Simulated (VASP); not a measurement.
# CuSi16Ni16 (a cell with a defect) in VASP: a series of runs

CuSi16Ni16 (a cell with a defect) is run at these levels: PBE; tasks: single point.

Everything below comes from runs of VASP 6.6.1. Logs are shortened: lines on timing, memory, paths and dates and some standing lists are left out, and cuts for length are marked.

## 1. The cell of the first run

The cell holds a defect, 33 atoms: a = 8.324 Å, b = 8.324 Å, c = 8.324 Å, α = 103.76°, β = 131.83°, γ = 95.47°.

## 2. Single point, PBE

File INCAR:

```
PREC = Accurate
ENCUT = 520
EDIFF = 1E-6
ISMEAR = 1
SIGMA = 0.1
LREAL = Auto
LASPH = T
NELM = 100
ALGO = Normal
ISIF = 2
LWAVE = F
LCHARG = F
GGA = PE
NBANDS = 140
```

File KPOINTS:

```
Automatic mesh
0
Gamma
  1 1 1
```

File POSCAR:

```
CuSi16Ni16
1.0
   -5.1384089300      3.3970617500      5.5985038700
    5.1384089300     -3.3970617500      5.5985038700
    5.1384089300      3.3970617500     -5.5985038700
Si Ni Cu
16 16 1
Direct
    0.1759099825      0.2018244174      0.7851128805
    0.1585956280      0.6987322544      0.2432700769
    0.6651917788      0.2019343827      0.2776258099
    0.6632575524      0.7168553499      0.7973611394
    0.3474239842      0.2994632592      0.2136600712
    0.2092385130      0.7059779656      0.7521239772
    0.8267515054      0.2940794293      0.7170832456
    0.8411592151      0.7949576667      0.2084770721
    0.3406522231      0.1190786423      0.5399197892
    0.3371485607      0.5958835168      0.0556226635
    0.8442660352      0.1212408107      0.0457482604
    0.7905643587      0.5991380880      0.4977952308
    0.1694891216      0.3788679342      0.4584446414
    0.1865510901      0.9073686653      0.9769015278
    0.6694674518      0.3707232595      0.9470347518
    0.6613610227      0.8701391550      0.4494378731
    0.4847190656      0.1033297281      0.8856456229
    0.4666487350      0.6063718737      0.4015685408
    0.9762230827      0.1028174661      0.3860430820
    0.9598069935      0.5943004075      0.8577099187
    0.0393175020      0.3976978160      0.1200199133
    0.0149320663      0.9005758866      0.6054531525
    0.5317168157      0.4052221648      0.6161777482
    0.5463148809      0.8993211670      0.1282249732
    0.0298278273      0.4089897791      0.6264668470
    0.0347891401      0.9163897801      0.1190242753
    0.5305639275      0.3994050671      0.1130639595
    0.5711850618      0.9342487118      0.6446502300
    0.4731515013      0.0913217737      0.3694509931
    0.4784093139      0.5809263525      0.8787649240
    0.9800807976      0.0935468475      0.8735883085
    0.9401350131      0.5704452333      0.3392932111
    0.2766403229      0.8215678969      0.5881605238
```

Potentials or basis: VASP PAW PBE potentials, release 64 (Si, Ni, Cu).

On the command line:

```
cat potpaw_PBE.64/Si/POTCAR potpaw_PBE.64/Ni/POTCAR potpaw_PBE.64/Cu/POTCAR > POTCAR
mpirun -np 1 vasp_gam > vasp.out
```

OUTCAR:

```text
PREC = Accurate
   ENCUT = 520
   EDIFF = 1E-6
   ISMEAR = 1
   LREAL = Auto
   LASPH = T
   NELM = 100
   ISIF = 2
   GGA = PE

 ion  position               nearest neighbor table
   1  0.176  0.202  0.785-  27 2.25  22 2.29  25 2.35  19 2.36  31 2.38  17 2.42   5 2.65   7 2.79
                            10 3.04   9 3.12
   2  0.159  0.699  0.243-  33 2.21  20 2.26  26 2.29  18 2.29  21 2.29  32 2.66  28 2.66   8 2.68
                            10 2.84
   3  0.665  0.202  0.278-  27 2.28  24 2.29  25 2.34  17 2.35  29 2.38  19 2.42   5 2.58   7 2.77
                            12 3.05  11 3.13
   4  0.663  0.717  0.797-  26 2.31  18 2.34  30 2.35  28 2.35  23 2.37   8 2.52  20 2.54  33 2.82
                            11 3.07
   5  0.347  0.299  0.214-  29 2.32  31 2.33  18 2.35  27 2.35  23 2.42  21 2.43   3 2.58   1 2.65
                            14 2.99  12 3.04  10 3.04
   6  0.209  0.706  0.752-  33 2.16  30 2.24  24 2.30  14 2.32  25 2.33  32 2.35  22 2.35  10 2.46
                            12 2.47  20 2.90  13 3.01
   7  0.827  0.294  0.717-  20 2.28  29 2.29  31 2.31  21 2.35  23 2.38  25 2.47   3 2.77   1 2.79
                            15 2.95
   8  0.841  0.795  0.208-  30 2.33  32 2.33  19 2.33  24 2.39  22 2.41  26 2.41   4 2.52   2 2.68
                            33 2.72
   9  0.341  0.119  0.540-  29 2.29  17 2.31  19 2.35  28 2.40  23 2.41  26 2.46  15 2.55  33 2.66
                            13 2.68   1 3.12
  10  0.337  0.596  0.056-  18 2.28  27 2.31  20 2.38  30 2.41   6 2.46  25 2.48  16 2.59  24 2.61
                             2 2.84  14 3.01  12 3.03   1 3.04   5 3.04
  11  0.844  0.121  0.046-  17 2.29  19 2.31  31 2.33  28 2.34  26 2.35  21 2.36  13 2.59  15 2.63
                             4 3.07   3 3.13
  12  0.791  0.599  0.498-  18 2.26  27 2.29  20 2.32  32 2.33   6 2.47  25 2.49  22 2.53  16 2.59
                            10 3.03   5 3.04   3 3.05  14 3.06
  13  0.169  0.379  0.458-  21 2.30  23 2.31  25 2.33  19 2.36  32 2.45  30 2.46  11 2.59   9 2.68
                             6 3.01
  14  0.187  0.907  0.977-  26 2.23  29 2.29  31 2.29   6 2.32  24 2.37  22 2.37  20 2.58   5 2.99
                            10 3.01  12 3.06
  15  0.669  0.371  0.947-  23 2.28  27 2.31  17 2.31  32 2.32  21 2.32  30 2.39   9 2.55  11 2.63
                             7 2.95
  16  0.661  0.870  0.449-  28 2.19  22 2.24  24 2.25  18 2.38  29 2.46  31 2.53  10 2.59  12 2.59
[... 21 lines left out ...]
  27  0.531  0.399  0.113-   1 2.25   3 2.28  12 2.29  15 2.31  10 2.31   5 2.35  32 2.54  17 2.54
                            30 2.58  18 2.99
  28  0.571  0.934  0.645-  16 2.19  33 2.22  11 2.34   4 2.35   9 2.40  31 2.50  29 2.60  18 2.62
                             2 2.66  17 2.70
  29  0.473  0.091  0.369-  14 2.29   7 2.29   9 2.29   5 2.32   3 2.38  16 2.46  28 2.60  23 2.67
                            26 2.68  24 2.69
  30  0.478  0.581  0.879-   6 2.24   8 2.33   4 2.35  15 2.39  10 2.41  13 2.46  27 2.58  23 2.65
                            24 2.68  25 2.74
  31  0.980  0.094  0.874-  14 2.29   7 2.31  11 2.33   5 2.33   1 2.38  28 2.50  16 2.53  21 2.61
                            26 2.62  22 2.63
  32  0.940  0.570  0.339-  15 2.32   8 2.33  12 2.33   6 2.35  33 2.36  13 2.45  27 2.54   2 2.66
                            21 2.66  25 2.72  22 2.79
  33  0.277  0.822  0.588-   6 2.16   2 2.21  28 2.22  17 2.32  32 2.36  22 2.42   9 2.66   8 2.72
                             4 2.82

  LATTYP: Found a body centered orthorhombic cell.
 ALAT       =     6.7941235000
 B/A-ratio  =     1.5126039231
 C/A-ratio  =     1.6480430095

  Lattice vectors:

 A1 = (   5.1384089300,   3.3970617500,   5.5985038700)
 A2 = (  -5.1384089300,  -3.3970617500,   5.5985038700)
 A3 = (   5.1384089300,  -3.3970617500,  -5.5985038700)

Analysis of symmetry for initial positions (statically):
=====================================================================
 Subroutine PRICEL returns:
 Original cell was already a primitive cell.

 Routine SETGRP: Setting up the symmetry group for a
 body centered orthorhombic supercell.

 Subroutine GETGRP returns: Found  1 space group operations
 (whereof  1 operations were pure point group operations)
 out of a pool of  8 trial point group operations.

The static configuration has the point symmetry C_1 .

Analysis of symmetry for dynamics (positions and initial velocities):
=====================================================================
 Subroutine PRICEL returns:
 Original cell was already a primitive cell.

 Routine SETGRP: Setting up the symmetry group for a
 body centered orthorhombic supercell.

 Subroutine GETGRP returns: Found  1 space group operations
 (whereof  1 operations were pure point group operations)
 out of a pool of  8 trial point group operations.

The dynamic configuration has the point symmetry C_1 .

 Subroutine INISYM returns: Found  1 space group operations
 (whereof  1 operations are pure point group operations),
 and found     1 'primitive' translations

----------------------------------------------------------------------------------------

                                     Primitive cell

  volume of cell :     390.8986

[... 42 lines left out ...]

  ion indices of the primitive-cell ions
   primitive index   ion index
                 1           1
                 2           2
                 3           3
                 4           4
                 5           5
                 6           6
[... 25 lines left out ...]
                32          32
                33          33

----------------------------------------------------------------------------------------

 KPOINTS: Automatic mesh

Automatic generation of k-mesh.
 Grid dimensions read from file:
 generate k-points for:    1    1    1

 Generating k-lattice:

  Cartesian coordinates                     Fractional coordinates (reciprocal lattice)
     0.000000000  0.147186020  0.089309575     1.000000000  0.000000000  0.000000000
     0.097306385  0.000000000  0.089309575     0.000000000  1.000000000  0.000000000
     0.097306385  0.147186020  0.000000000     0.000000000  0.000000000  1.000000000

  Length of vectors
     0.172162495  0.132078510  0.176443354

  Shift w.r.t. Gamma in fractional coordinates (k-lattice)
     0.000000000  0.000000000  0.000000000

 Subroutine IBZKPT returns following result:
 ===========================================

 Found      1 irreducible k-points:

 Following reciprocal coordinates:
            Coordinates               Weight
  0.000000  0.000000  0.000000      1.000000
   k-points           NKPTS =      1   k-points in BZ     NKDIM =      1   number of bands    NBANDS=    140
   number of dos      NEDOS =    301   number of ions     NIONS =     33
   total plane-waves  NPLWV = 262144
   dimension x,y,z NGX =    64 NGY =   64 NGZ =   64
   dimension x,y,z NGXF=   128 NGYF=  128 NGZF=  128
   ions per type =              16  16   1
   NGX,Y,Z   is equivalent  to a cutoff of  12.78, 12.78, 12.78 a.u.
   NGXF,Y,Z  is equivalent  to a cutoff of  25.56, 25.56, 25.56 a.u.
 SYSTEM =  unknown system
   PREC   = accura    normal or accurate (medium, high low for compatibility)
   ISTART =      0    job   : 0-new  1-cont  2-samecut
   ICHARG =      2    charge: 1-file 2-atom 10-const
   ISPIN  =      1    spin polarized calculation?
   LNONCOLLINEAR =      F non collinear calculations
   LSORBIT =      F    spin-orbit coupling
   LASPH  =      T    aspherical Exc in radial PAW
   ENCUT  =  520.0 eV  38.22 Ry    6.18 a.u.  15.48 15.48 15.48*2*pi/ulx,y,z
   NELM   =    100;   NELMIN=  2; NELMDL= -5     # of ELM steps
   EDIFF  = 0.1E-05   stopping-criterion for ELM
   LREAL  =      T    real-space projection
   EDIFFG = 0.1E-04   stopping-criterion for IOM
   NSW    =      0    number of steps for IOM
   IBRION =     -1    ionic relax: 0-MD 1-quasi-New 2-CG
   NFREE  =      0    steps in history (QN), initial steepest desc. (CG)
   ISIF   =      2    stress and relaxation
   ISYM   =      2    0-nonsym 1-usesym 2-fastsym
   POTIM  = 0.5000    time-step for ionic-motion
   TEBEG  =    0.0;   TEEND  =   0.0 temperature during run
   PSTRESS=    0.0 pullay stress
   NELECT =     235.0000    total number of electrons
   NUPDOWN=      -1.0000    fix difference up-down
   EMIN   =  10.00;   EMAX   =-10.00  energy-range for DOS
   EFERMI =   0.00;   METHOD = LEGACY
   ISMEAR =     1;   SIGMA  =   0.10  broadening in eV -4-tet -1-fermi 0-gaus
   EFERMI_NEDOS =   21; number of points for ismear=-14 and -15
   IALGO  =     38    algorithm
   IMIX   =      4    mixing-type and parameters
     AMIX     =   0.40;   BMIX     =  1.00
     AMIX_MAG =   1.60;   BMIX_MAG =  1.00
  volume/ion in A,a.u.               =      11.85        79.94
  Fermi-wavevector in a.u.,A,eV,Ry     =   1.381686  2.611008 25.974295  1.909057
  Thomas-Fermi vector in A             =   2.506447
   LORBIT       =      0    0 simple, 1 ext, 2 COOP (PROOUT), +10 PAW based schemes
   GGA     = PE    functional components
   LHFCALC =     F    Hartree Fock is set to
   AEXX    =    0.0000 exact exchange contribution
   IVDW    =     0    specifies the selected vdW correction
   LEPSILON=     F    determine dielectric tensor
   LRPA    =     F    only Hartree local field effects (RPA)
 non-spin polarized calculation
 Methfessel and Paxton  Order N= 1 SIGMA  =   0.10
  energy-cutoff  :      520.00
  volume of cell :      390.90
 maximum number of plane-waves:      5272
 NGX is ok and might be reduce to    64
   NGX = 31   NGY = 31   NGZ = 31

 number of electron     235.0000000 magnetization

 Free energy of the ion-electron system (eV)
  ---------------------------------------------------
  ext. energy  EPLUGINS =         0.00000000
  ---------------------------------------------------
  free energy    TOTEN  =      -189.91280587 eV

  energy without entropy =     -189.91197076  energy(sigma->0) =     -189.91252750

 E-fermi :  10.8074     XC(G=0): -12.3354

 val. band max:       10.8057037916   @ k =   0.0000   0.0000   0.0000
 cond. band min:      10.9514636804   @ k =   0.0000   0.0000   0.0000
 fundamental gap:      0.1457598888
 Fermi energy:        10.8073599314

 k-point     1 :       0.0000    0.0000    0.0000
  band No.  band energies     occupation
      1      -2.6263      2.00000
      2      -1.0121      2.00000
      3      -0.3257      2.00000
      4       0.1333      2.00000
      5       0.5530      2.00000
      6       0.9152      2.00000
[... 121 lines left out ...]
    128      12.4901     -0.00000
    129      12.7992     -0.00000
 [bands above 129 left out]

------------------------ aborting loop because EDIFF is reached ----------------------------------------

  FORCE on cell =-STRESS in cart. coord.  units (eV):
  Direction    XX          YY          ZZ          XY          YZ          ZX
  --------------------------------------------------------------------------------------
  -------------------------------------------------------------------------------------
  Total       18.0475785     -4.7739165     31.8780907      3.8120179     -0.8920457     -3.3549630
  in kB       73.9716731    -19.5668684    130.6588421     15.6243312     -3.6562309    -13.7509988
  external PRESSURE =      61.6878823 kB  Pullay stress =       0.0000000 kB

 VOLUME and BASIS-vectors are now :
 -----------------------------------------------------------------------------
  energy-cutoff  :      520.00
  volume of cell :      390.90
      direct lattice vectors                 reciprocal lattice vectors
    -5.138408930  3.397061750  5.598503870     0.000000000  0.147186020  0.089309575
     5.138408930 -3.397061750  5.598503870     0.097306385  0.000000000  0.089309575
     5.138408930  3.397061750 -5.598503870     0.097306385  0.147186020  0.000000000

 POSITION                                       TOTAL-FORCE (eV/Angst)
 -----------------------------------------------------------------------------------
      4.16739      2.57904     -2.28071        -0.000402      0.005850     -0.013878
      4.02546     -1.00847      3.43781        -0.033304     -0.005562      0.026247
     -0.95385      2.51683      3.30032         0.003448     -0.001800      0.000100
      4.37258      2.52661      3.26254        -0.005241      0.014613      0.020582
      0.85143      0.88874      2.42542        -0.002814     -0.007434     -0.019351
      6.41717      0.86756      0.91307         0.010345     -0.032460     -0.021871
[... 25 lines left out ...]
     -0.15619      2.40846      6.55746        -0.022811     -0.004408      0.005933
      5.82227      0.14687      2.85550         0.006017      0.027959      0.006477
 -----------------------------------------------------------------------------------
    total drift:                               -0.004286      0.001758     -0.003479

  FREE ENERGIE OF THE ION-ELECTRON SYSTEM (eV)
  ---------------------------------------------------
  free  energy   TOTEN  =      -189.9128058651 eV

  energy  without entropy=     -189.9119707605  energy(sigma->0) =     -189.91252750
```

Wall time 6.9 min (1 thread of Intel Xeon 8259CL, shared host); peak memory 0.55 GiB.

What came out:

```
Free energy            : -189.9128 eV
Pressure               : 6.2 GPa
Largest force          : 0.043 eV/Å
Band gap on the k mesh : zero (an odd number of electrons rules out a gap without spin polarisation)
```

Forces in eV/Å, atoms in the order of the input:
```
Si   0.000  0.006 -0.014
Si  -0.033 -0.006  0.026
Si   0.003 -0.002  0.000
Si  -0.005  0.015  0.021
Si  -0.003 -0.007 -0.019
Si   0.010 -0.032 -0.022
Si   0.019  0.011 -0.029
Si   0.004 -0.015  0.007
Si  -0.024  0.006  0.024
Si   0.027 -0.018 -0.004
Si  -0.028 -0.010  0.019
Si   0.026  0.023 -0.007
Si  -0.009  0.001  0.028
Si   0.013 -0.008 -0.010
Si  -0.028  0.000  0.028
Si   0.018  0.007 -0.018
Ni   0.020 -0.006 -0.013
Ni  -0.006  0.011 -0.017
Ni   0.015 -0.009  0.006
Ni   0.016 -0.023  0.019
Ni   0.008  0.014 -0.019
Ni  -0.007  0.010  0.007
Ni  -0.008  0.006 -0.004
Ni   0.003 -0.003  0.007
Ni  -0.008  0.002 -0.025
Ni   0.028  0.009 -0.007
Ni   0.017  0.000 -0.001
Ni  -0.016 -0.014  0.004
Ni  -0.017  0.004  0.009
Ni  -0.016  0.012 -0.001
Ni  -0.003 -0.009 -0.006
Ni  -0.023 -0.004  0.006
Cu   0.006  0.028  0.006
```

Caveat: the k points lie up to 1.08 Å⁻¹ apart, too coarse for converged energies and pressures of a metal; an odd number of electrons without spin polarisation forces a metal; a magnetic or distorted state may lie lower.

## 3. Single point, PBE

File INCAR:

```
SYSTEM = CuSi16Ni16
ALGO = Normal ; EDIFF = 1E-6
ENCUT = 520 ; GGA = PE
ISIF = 2 ; ISMEAR = 1
LASPH = .TRUE. ; LCHARG = .FALSE.
LREAL = Auto ; LWAVE = .FALSE.
NBANDS = 140 ; NELM = 100
PREC = Accurate ; SIGMA = 0.1
```

File KPOINTS:

```
k-points
0
G
  1 1 1
  0 0 0
```

File POSCAR:

```
CuSi16Ni16
1.0
   -5.1384089300      3.3970617500      5.5985038700
    5.1384089300     -3.3970617500      5.5985038700
    5.1384089300      3.3970617500     -5.5985038700
Si Ni Cu
16 16 1
Direct
    0.1721886400      0.2046185648      0.7888606844
    0.1756481418      0.6898527535      0.2475156120
    0.6702799033      0.2035354831      0.2831309685
    0.6626768394      0.7117749802      0.7971858080
    0.3410556772      0.2925236996      0.2101380333
    0.2548005851      0.7380459261      0.7459291147
    0.8284967293      0.2909406465      0.7130061126
    0.8150096382      0.7920074530      0.1962546476
    0.3481072537      0.1337259027      0.5447826529
    0.3293636725      0.6067758025      0.0471042764
    0.8375792512      0.1178049360      0.0431134952
    0.8142072696      0.6090621300      0.5179727136
    0.1709016830      0.3784593327      0.4599460556
    0.1745011565      0.8886194590      0.9688407843
    0.6721746997      0.3719024789      0.9537459023
    0.6599134641      0.8737741463      0.4595783233
    0.4788569610      0.1018876969      0.8866256647
    0.4723015573      0.5949969001      0.3948302252
    0.9764389995      0.1036764202      0.3863970459
    0.9525978394      0.5916950381      0.8591780524
    0.0398053735      0.3967058443      0.1219168117
    0.0099629397      0.9009950588      0.6181969255
    0.5355989812      0.4057278262      0.6185868322
    0.5418459445      0.8994514351      0.1377828747
    0.0352070936      0.4139372775      0.6310611874
    0.0360939916      0.9129912285      0.1275755621
    0.5318962288      0.4058723524      0.1229916148
    0.5591989354      0.9222620769      0.6448301715
    0.4699905535      0.0887868974      0.3673555952
    0.4723230440      0.5754903515      0.8764911954
    0.9748576266      0.0923451126      0.8761484818
    0.9459717934      0.5701811186      0.3450870072
    0.2045155053      0.8628508172      0.5141124404
```

Potentials or basis: VASP PAW PBE potentials, release 64 (Si, Ni, Cu).

On the command line:

```
cat potpaw_PBE.64/Si/POTCAR potpaw_PBE.64/Ni/POTCAR potpaw_PBE.64/Cu/POTCAR > POTCAR
mpirun -np 1 vasp_gam > vasp.out
```

Run time: 7.1 min. Hardware: 1 thread of Intel Xeon 8259CL, shared host; peak memory 0.57 GiB.

The run converged. Its results:

| Item | Value |
| --- | --- |
| Free energy | -190.7653 eV |
| Pressure | 6.0 GPa |
| Largest force | 0.963 eV/Å |
| Band gap on the k mesh | zero (an odd number of electrons rules out a gap without spin polarisation) |

Forces in eV/Å, atoms in the order of the input:
```
Si   0.048 -0.005 -0.048
Si  -0.212  0.156  0.070
Si  -0.012  0.067  0.005
Si  -0.056  0.045 -0.030
Si  -0.052 -0.002 -0.088
Si  -0.141  0.058  0.645
Si  -0.075  0.028  0.009
Si   0.078 -0.171 -0.127
Si   0.069  0.002  0.153
Si   0.078 -0.125  0.086
Si  -0.019 -0.020 -0.053
Si   0.039  0.191  0.090
Si  -0.030  0.039  0.010
Si  -0.128  0.015 -0.174
Si  -0.003  0.059 -0.010
Si   0.106  0.029 -0.061
Ni   0.027 -0.008 -0.077
Ni  -0.179  0.080 -0.003
Ni  -0.008  0.014  0.009
Ni   0.040 -0.018 -0.081
Ni  -0.015  0.035 -0.027
Ni   0.086  0.048 -0.132
Ni  -0.037  0.049  0.016
Ni   0.093  0.038 -0.109
Ni   0.020  0.047  0.048
Ni   0.023  0.081 -0.092
Ni   0.109  0.041  0.002
Ni  -0.017  0.012 -0.200
Ni  -0.038 -0.002 -0.022
Ni  -0.066  0.005 -0.087
Ni   0.012  0.002 -0.070
Ni  -0.028  0.061 -0.003
Cu   0.289 -0.849  0.349
```

Stress tensor (GPa, compression positive):
```
 7.30  0.73 -1.87
 0.73 -1.65 -1.26
-1.87 -1.26 12.37
```

Levels at points of the mesh, in eV from the Fermi level:
| k point | band 115 | band 116 | band 117 | band 118 | band 119 | band 120 | band 121 | band 122 |
| --- | --- | --- | --- | --- | --- | --- | --- | --- |
| (0.00, 0.00, 0.00) | -0.93 | -0.16 | -0.08 | 0.00 | 0.13 | 0.20 | 0.31 | 0.43 |

Caveat: the k points lie up to 1.08 Å⁻¹ apart, too coarse for converged energies and pressures of a metal; an odd number of electrons without spin polarisation forces a metal; a magnetic or distorted state may lie lower. Spin polarisation is off, so any magnetic state and its effect on volume and gap are missing.

The gap in the log of VASP goes by the Fermi energy; the results here count the filled bands.